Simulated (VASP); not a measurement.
# GW-BSE spectrum of HfS2, part 2 of 4

Wanted: the lowest vertical excitons of HfS2 and its absorption. The cell is of the CdI2 type, one of the forms listed for this formula. The start joins lattice constants measured in a paper with the fractional positions of a database entry.

VASP 6.6.1, plane waves and PAW; the level of theory is named at each step.

So far. Step 2 (Relaxation): At PBE, with these data sets, the largest force is down to 0.0068 eV/Å.

## Step 3: Ground state

This step: PBE; plane waves and PAW (Hf_sv_GW, S_GW) (VASP 6.6.1).

The orbitals come from a self-consistent PBE run with a tight EDIFF and a narrow smearing. KPOINTS_OPT adds the bands along a path, which shows whether the mesh holds the band edges.

Contents of INCAR:

```
SYSTEM = HfS2
PREC = Accurate
ENCUT = 330
EDIFF = 1E-08
NELM = 100
ISMEAR = 0
SIGMA = 0.01
LREAL = .FALSE.
ALGO = Normal
GGA = PE
NBANDS = 18
LASPH = .TRUE.
LORBIT = 11
LWAVE = .TRUE.
LCHARG = .FALSE.
KPAR = 8
```

Contents of POSCAR:

```
HfS2
1.0
    3.6350000000      0.0000000000      0.0000000000
   -1.8175000000      3.1480020000      0.0000000000
    0.0000000000      0.0000000000      5.8500000000
Hf S
1 2
Direct
    0.0000000000      0.0000000000      0.0000000000
    0.6666666700      0.3333333300      0.7531927089
    0.3333333300      0.6666666700      0.2468072911
```

Contents of KPOINTS:

```
Automatic mesh
0
Gamma
6 6 4
0 0 0
```

Contents of KPOINTS_OPT:

```
Line mode
12
Line-mode
Reciprocal
  0.00000000   0.00000000   0.00000000 GAMMA
  0.50000000   0.00000000   0.00000000 M

  0.50000000   0.00000000   0.00000000 M
  0.33333333   0.33333333   0.00000000 K

  0.33333333   0.33333333   0.00000000 K
  0.00000000   0.00000000   0.00000000 GAMMA

  0.00000000   0.00000000   0.00000000 GAMMA
  0.00000000   0.00000000   0.50000000 A

  0.00000000   0.00000000   0.50000000 A
  0.50000000   0.00000000   0.50000000 L

  0.50000000   0.00000000   0.50000000 L
  0.33333333   0.33333333   0.50000000 H

  0.33333333   0.33333333   0.50000000 H
  0.00000000   0.00000000   0.50000000 A

  0.50000000   0.00000000   0.50000000 L
  0.50000000   0.00000000   0.00000000 M

  0.33333333   0.33333333   0.00000000 K
  0.33333333   0.33333333   0.50000000 H
```

Potentials, in the order of the species: Hf_sv_GW and S_GW (PBE family, release 64).

On the command line:

```
$ mpirun -np 8 vasp_std
```

Log:

```text
[banner, memory and clock lines left out]
running    8 mpi-ranks, on    1 nodes
 distrk:  each k-point on    1 cores,    8 groups
 distr:  one band on    1 cores,    1 groups

 POSCAR found type information on POSCAR HfS
 POSCAR found :  2 types and       3 ions
 [... a notice as in an earlier step ...]

 LDA part: xc-table for (Slater+PW92), standard interpolation
 POSCAR, INCAR and KPOINTS ok, starting setup
 FFT: planning ... GRIDC
 FFT: planning ... GRID_SOFT
 FFT: planning ... GRID
 WAVECAR not read
 entering main loop
       N       E                     dE             d eps       ncg     rms          rms(c)
DAV:   1     0.126933955819E+03    0.12693E+03   -0.93372E+03   864   0.856E+02
DAV:   2    -0.207802773724E+02   -0.14771E+03   -0.14545E+03  1142   0.234E+02
DAV:   3    -0.282791441731E+02   -0.74989E+01   -0.74841E+01  1134   0.583E+01
DAV:   4    -0.284833068130E+02   -0.20416E+00   -0.20412E+00  1432   0.746E+00
DAV:   5    -0.284845777599E+02   -0.12709E-02   -0.12709E-02  1204   0.598E-01    0.862E+01
DAV:   6    -0.258238056023E+02    0.26608E+01   -0.69852E+00   956   0.125E+01    0.642E+01
DAV:   7    -0.259144542898E+02   -0.90649E-01   -0.39953E+00  1168   0.108E+01    0.612E+00
DAV:   8    -0.256764293971E+02    0.23802E+00   -0.10993E+00   970   0.524E+00    0.350E+00
DAV:   9    -0.256577946388E+02    0.18635E-01   -0.14788E-01  1080   0.201E+00    0.910E+00
DAV:  10    -0.256554867419E+02    0.23079E-02   -0.26939E-02  1102   0.885E-01    0.244E+00
DAV:  11    -0.256555876466E+02   -0.10090E-03   -0.12172E-03  1128   0.210E-01    0.101E+00
DAV:  12    -0.256555530649E+02    0.34582E-04   -0.25714E-04  1118   0.970E-02    0.486E-01
DAV:  13    -0.256555569599E+02   -0.38950E-05   -0.30593E-05  1178   0.312E-02    0.164E-01
DAV:  14    -0.256555579288E+02   -0.96893E-06   -0.37373E-06  1078   0.112E-02    0.158E-02
DAV:  15    -0.256555578772E+02    0.51551E-07   -0.56823E-07  1174   0.426E-03    0.120E-02
DAV:  16    -0.256555578892E+02   -0.11971E-07   -0.10033E-07  1146   0.187E-03    0.298E-04
DAV:  17    -0.256555579105E+02   -0.21237E-07   -0.10466E-08   880   0.648E-04    0.182E-03
DAV:  18    -0.256555579190E+02   -0.85142E-08   -0.13825E-09   578   0.235E-04
   1 F= -.25655558E+02 E0= -.25655558E+02  d E =-.118630-175
 Start KPOINTS_OPT (optional k-point list driver)
k-point batch [1-24\108]
       N       E                     dE             ncg
DAV:   1    -0.328009029845E+04   -0.15204E+05      920
DAV:   2    -0.644949165091E+04   -0.31694E+04     1152
DAV:   3    -0.659404054748E+04   -0.14455E+03     1172
DAV:   4    -0.659869347977E+04   -0.46529E+01     1358
DAV:   5    -0.659872372750E+04   -0.30248E-01     1256
DAV:   6    -0.659872434118E+04   -0.61368E-03     1358
DAV:   7    -0.659872434280E+04   -0.16172E-05     1280
DAV:   8    -0.659872434283E+04   -0.28318E-07     1150
DAV:   9    -0.659872434283E+04   -0.18572E-08     1056
[...]
k-point batch [97-108\108]
       N       E                     dE             ncg
DAV:   1     0.609575667795E+04   -0.10686E+05      488
DAV:   2     0.467653077594E+04   -0.14192E+04      572
DAV:   3     0.461214511941E+04   -0.64386E+02      598
DAV:   4     0.461029842009E+04   -0.18467E+01      644
DAV:   5     0.461028460565E+04   -0.13814E-01      606
DAV:   6     0.461028435959E+04   -0.24605E-03      640
DAV:   7     0.461028435886E+04   -0.72918E-06      604
DAV:   8     0.461028435885E+04   -0.10508E-07      534
DAV:   9     0.461028435885E+04    0.16007E-09      496
 writing wavefunctions
```

It took 12 s on 8 MPI ranks of AMD EPYC 7R43, shared host; peak memory 1.2 GiB; 95 s of CPU time.

OUTCAR, selected parts (step 3):

```text
The static configuration has the point symmetry D_3d.

 Found     24 irreducible k-points:

   k-points           NKPTS =     24   k-points in BZ     NKDIM =     24   number of bands    NBANDS=     18

   dimension x,y,z NGX =    24 NGY =   24 NGZ =   36
   dimension x,y,z NGXF=    48 NGYF=   48 NGZF=   72

   ENCUT  =  330.0 eV  24.25 Ry    4.92 a.u.   5.38  5.38  8.67*2*pi/ulx,y,z

   NELECT =      24.0000    total number of electrons

 E-fermi :   4.8878

 k-point     1 :       0.0000    0.0000    0.0000
  band No.  band energies     occupation
    ...
      8       1.8340      2.00000
      9       1.8340      2.00000
     10       4.5413      2.00000
     11       4.5413      2.00000
     12       4.6891      2.00000
     13       6.5819      0.00000
     14       6.5819      0.00000
     15       7.2078      0.00000
     16       9.9741      0.00000
     17       9.9741      0.00000
    ...

 k-point     2 :       0.1667    0.0000    0.0000
  band No.  band energies     occupation
    ...
      8       1.5499      2.00000
      9       1.9883      2.00000
     10       2.9620      2.00000
     11       3.9299      2.00000
     12       4.5696      2.00000
     13       6.4704      0.00000
     14       7.3225      0.00000
     15       7.6571      0.00000
     16       9.6498      0.00000
     17      10.0048      0.00000
    ...

  Total        0.3065706      0.3065705      0.6204479      0.0000000      0.0000000      0.0000000
  in kB        7.3374605      7.3374589     14.8498011      0.0000000      0.0000000      0.0000000
  external PRESSURE =       9.8415735 kB  Pullay stress =       0.0000000 kB

  energy-cutoff  :      330.00
  volume of cell :       66.94
      direct lattice vectors                 reciprocal lattice vectors
     3.635000000  0.000000000  0.000000000     0.275103164  0.158830903  0.000000000
    -1.817500000  3.148002000  0.000000000     0.000000000  0.317661806  0.000000000
     0.000000000  0.000000000  5.850000000     0.000000000  0.000000000  0.170940171

 POSITION                                       TOTAL-FORCE (eV/Angst)
 -----------------------------------------------------------------------------------
      0.00000      0.00000      0.00000         0.000000      0.000000      0.000000
      1.81750      1.04933      4.40618        -0.000000      0.000000     -0.010299
     -0.00000      2.09867      1.44382         0.000000     -0.000000      0.010299
 -----------------------------------------------------------------------------------
    total drift:                                0.000000      0.000000     -0.000000

  FREE ENERGIE OF THE ION-ELECTRON SYSTEM (eV)
  ---------------------------------------------------
  free  energy   TOTEN  =       -25.6555579190 eV

  energy  without entropy=      -25.6555579190  energy(sigma->0) =      -25.65555792

 total charge
# of ion       s       p       d       f       tot
--------------------------------------------------
    1        4.013   5.998   1.211   0.050  11.272
    2        1.331   2.393   0.031   0.000   3.754
    3        1.331   2.393   0.031   0.000   3.754
--------------------------------------------------
tot          6.675  10.784   1.273   0.050  18.781

[... 2 parts as in an earlier step ...]

[... 7 further parts left out ...]
```

This step gave:

```yaml
free_energy_toten: -25.66 eV
fermi_energy: 4.888 eV
pressure: 0.9842 GPa
least_gap_on_mesh_and_path: 0.9906 eV
least_direct_gap_on_mesh_and_path: 1.880 eV
```

The highest empty bands on the path are converged less tightly, to about 0.1 eV. Electronic bands along the path, in eV, zero at the valence-band top; v1 is the highest filled band, c1 the lowest empty one:

| point | v4 | v3 | v2 | v1 | c1 | c2 | c3 | c4 |
| --- | --- | --- | --- | --- | --- | --- | --- | --- |
| Γ | -2.86 | -0.15 | -0.15 | -0.01 | 1.89 | 1.89 | 2.51 | 5.28 |
| 0.45 of the way | -2.62 | -2.50 | -1.04 | -0.40 | 1.60 | 2.98 | 3.25 | 5.24 |
| M | -2.58 | -2.54 | -2.05 | -1.42 | 1.13 | 3.93 | 3.96 | 6.18 |
| 0.55 of the way | -2.71 | -2.37 | -2.34 | -1.74 | 2.13 | 3.60 | 3.72 | 5.51 |
| K | -3.59 | -2.23 | -2.23 | -1.71 | 2.48 | 3.60 | 3.60 | 5.55 |
| 0.55 of the way | -2.95 | -2.44 | -1.58 | -0.51 | 2.08 | 2.59 | 3.69 | 4.87 |
| Γ | -2.86 | -0.15 | -0.15 | -0.01 | 1.89 | 1.89 | 2.51 | 5.28 |
| 0.45 of the way | -2.84 | -0.78 | -0.22 | -0.22 | 1.87 | 1.87 | 2.68 | 5.46 |
| A | -2.82 | -1.91 | -0.30 | -0.30 | 1.84 | 1.84 | 2.77 | 5.74 |
| 0.45 of the way | -2.62 | -2.15 | -1.05 | -0.93 | 1.53 | 3.03 | 3.66 | 4.81 |
| L | -2.71 | -2.42 | -1.14 | -0.93 | 0.99 | 3.91 | 4.00 | 5.63 |
| 0.55 of the way | -2.70 | -2.55 | -1.92 | -1.33 | 1.87 | 3.63 | 3.70 | 5.41 |
| H | -3.78 | -2.29 | -1.87 | -1.87 | 2.68 | 3.24 | 3.24 | 6.16 |
| 0.45 of the way | -2.57 | -2.08 | -1.97 | -0.94 | 2.35 | 2.39 | 3.98 | 5.08 |
| A | -2.82 | -1.91 | -0.30 | -0.30 | 1.84 | 1.84 | 2.77 | 5.74 |
| jump to L | -2.71 | -2.42 | -1.14 | -0.93 | 0.99 | 3.91 | 4.00 | 5.63 |
| 0.55 of the way | -2.62 | -2.46 | -1.52 | -1.29 | 1.10 | 3.92 | 3.98 | 5.76 |
| M | -2.58 | -2.54 | -2.05 | -1.42 | 1.13 | 3.93 | 3.96 | 6.18 |
| jump to K | -3.59 | -2.23 | -2.23 | -1.71 | 2.48 | 3.60 | 3.60 | 5.55 |
| 0.45 of the way | -3.69 | -2.07 | -2.07 | -1.94 | 2.57 | 3.43 | 3.43 | 5.80 |
| H | -3.78 | -2.29 | -1.87 | -1.87 | 2.68 | 3.24 | 3.24 | 6.16 |

Of the projections kept (Hf, S), the largest for each band there; the rest of the weight can lie on other orbitals:

| point | v4 | v3 | v2 | v1 | c1 | c2 | c3 | c4 |
| --- | --- | --- | --- | --- | --- | --- | --- | --- |
| Γ | S 0.58 | S 0.96 | S 0.96 | S 0.96 | Hf 0.92 | Hf 0.92 | Hf 0.89 | Hf 0.55 |
| M | S 0.67 | S 0.62 | S 0.95 | S 0.94 | Hf 0.79 | Hf 0.99 | Hf 0.97 | Hf 0.90 |
| K | S 0.72 | S 0.79 | S 0.79 | S 0.94 | Hf 0.94 | Hf 0.74 | Hf 0.74 | Hf 0.77 |
| Γ | S 0.58 | S 0.96 | S 0.96 | S 0.96 | Hf 0.92 | Hf 0.92 | Hf 0.89 | Hf 0.55 |
| A | S 0.58 | S 0.96 | S 0.96 | S 0.96 | Hf 0.92 | Hf 0.92 | Hf 0.86 | Hf 0.55 |
| L | S 0.64 | S 0.64 | S 0.94 | S 0.95 | Hf 0.82 | Hf 0.98 | Hf 0.97 | S 0.81 |

The electronic bands as a text plot (rows in eV, shown from -5.0 to 4.8 only):

```
    4.6 |                            +
    4.1 |      +++      ++                ++     ++++    ++++
    3.7 |     ++++++++++  +           ++++++++  +    +   +++++
    3.3 |   ++      + ++   +         + +     +++      +       +++
    2.9 |  ++           ++  +    ++++++         +      ++
    2.5 |+++        ++++  ++ ++++             +++++++        ++++
    2.1 |++        +    ++++++     ++        +      ++++
    1.7 |  ++     +           +++++++++                ++
    1.3 |    +++++                     ++  ++              ++
    0.9 |                                ++              ++
    0.5 |
    0.1 |***                ***
   -0.3 |** *             ** ********                  **
   -0.8 | ** *           *  *   *   ****  *        ****
   -1.2 |  ***          *  *     *   ********    **  **  ***
   -1.6 |     **** *****  * *       *       ***     * **  * **
   -2.0 |       ***     ** *      ** **      *********  *  ** ***
   -2.4 |   ************ **            *************     *****  *
   -2.8 |***** *** *    * ********************   *  ******* *
   -3.2 |  *****  ***  ******       *         * *     *   **
   -3.6 |           **** *        ***************   ******   ****
   -4.0 |   **       ** * *      *    **      * *****        ***
   -4.4 |  *  *    **  *   **   *       *    *   *
   -4.8 |**    ****          ***         ****            ****
         Γ      M    K        Γ   A       L    H       A|L M|K  H
```

The cell has a gap of 0.991 eV on mesh and path. Spin-orbit coupling is left out, which can shift or reorder these edges.

## Step 4: Empty bands

ALGO = Exact makes the empty bands from the converged ground state in one step. LOPTICS writes the k-derivatives of the orbitals (WAVEDER), which give the long-wavelength limit of the screening.

Contents of INCAR:

```
SYSTEM = HfS2
PREC = Accurate
ENCUT = 330
ISMEAR = 0
SIGMA = 0.01
LREAL = .FALSE.
GGA = PE
NBANDS = 160
LASPH = .TRUE.
ALGO = Exact
NELM = 1
LWAVE = .TRUE.
LCHARG = .FALSE.
LOPTICS = .TRUE.
NEDOS = 1000
CSHIFT = 0.1
```

POSCAR is that of step 3.

KPOINTS is that of step 3.

On the command line:

```
$ mpirun -np 8 vasp_std
```

Log:

```text
[banner, memory and clock lines left out]
running    8 mpi-ranks, on    1 nodes
 distrk:  each k-point on    8 cores,    1 groups
 distr:  one band on    1 cores,    8 groups

 POSCAR found type information on POSCAR HfS
 POSCAR found :  2 types and       3 ions
 [... a notice as in an earlier step ...]

 LDA part: xc-table for (Slater+PW92), standard interpolation
 found WAVECAR, reading the header
  number of bands has changed, file:    18 present:   160
  trying to continue reading WAVECAR, but it might fail
 POSCAR, INCAR and KPOINTS ok, starting setup
 FFT: planning ... GRIDC
 FFT: planning ... GRID_SOFT
 FFT: planning ... GRID
 reading WAVECAR
 random initialization beyond band           18
 the WAVECAR file was read successfully
 initial charge from wavefunction
 entering main loop
       N       E                     dE             d eps       ncg     rms          rms(c)
DIA:   1    -0.256555579150E+02   -0.25656E+02    0.00000E+00     0   0.000E+00
   1 F= -.25655558E+02 E0= -.25655558E+02  d E =-.110256-108
 writing wavefunctions
 optical routines
 imaginary and real dielectric function
 recalculating local potential from charge density
 direction            1
 direction            2
 direction            3
```

The job ended after 12 s (8 MPI ranks; peak memory 1.2 GiB).

Parts of OUTCAR (step 4):

```text
The static configuration has the point symmetry D_3d.

 Found     24 irreducible k-points:

   k-points           NKPTS =     24   k-points in BZ     NKDIM =     24   number of bands    NBANDS=    160

   NELECT =      24.0000    total number of electrons

 E-fermi :   4.8442

 k-point     3 :       0.3333    0.0000    0.0000
  band No.  band energies     occupation
    ...
      8       1.4472      2.00000
      9       1.5816      2.00000
     10       2.1727      2.00000
     11       3.3611      2.00000
     12       3.5555      2.00000
     13       6.0106      0.00000
     14       8.1884      0.00000
     15       8.4603      0.00000
     16      10.5754      0.00000
     17      10.5880      0.00000
    ...

  Total        0.3065913      0.3065912      0.6204974      0.0000000      0.0000000      0.0000000
  in kB        7.3379555      7.3379539     14.8509855      0.0000000      0.0000000      0.0000000
  external PRESSURE =       9.8422983 kB  Pullay stress =       0.0000000 kB

 POSITION                                       TOTAL-FORCE (eV/Angst)
 -----------------------------------------------------------------------------------
      0.00000      0.00000      0.00000        -0.000000      0.000000      0.000000
      1.81750      1.04933      4.40618        -0.000000      0.000000     -0.010291
     -0.00000      2.09867      1.44382         0.000000     -0.000000      0.010291
 -----------------------------------------------------------------------------------
    total drift:                                0.000000      0.000000     -0.000000

  FREE ENERGIE OF THE ION-ELECTRON SYSTEM (eV)
  ---------------------------------------------------
  free  energy   TOTEN  =       -25.6555579150 eV

  energy  without entropy=      -25.6555579150  energy(sigma->0) =      -25.65555791

 plasma frequency squared (from intraband transitions) (eV^2)
  --------------------------------------------------------------------------------------
       0.000       0.000       0.000
      -0.000       0.000      -0.000
       0.000       0.000       0.000

[... 13 parts as in an earlier step ...]
```

The gap is read on the k-mesh alone, so it is an upper bound where the band edges lie off the mesh.

A gap read on the k-mesh alone can miss the band edges.

Numbers from this step:

* gap on the k-mesh: 0.9974 eV
* least direct gap on the k-mesh: 1.880 eV

WAVECAR now holds 160 bands for 24 electrons. Its independent-particle dielectric tensor has xx, yy, zz = 12.6, 12.6, 7.8 on this mesh, which isn't tested for convergence in mesh or bands and lacks local fields.

(Part 2 of 4 ends here.)

[Lines on the potential files, build, host, timing and source positions are cut from VASP's logs without a mark.]

[Logs are printed without paths, hosts, clocks, repeated set-up lines and the standing remarks that a program may print on its own settings, such as how far it seeks lower states.]

[Hosts, paths, dates, database ids (printed as entryN), source tags and the programs' standing remarks are cut or masked in the printed files.]

[Pressures printed for these runs are not shown converged in the cutoff: they can be off by several GPa and have the wrong sign.]

[In band tables of VASP the shares of atoms and orbitals are scaled to a sum of 1 inside the atoms' spheres.]
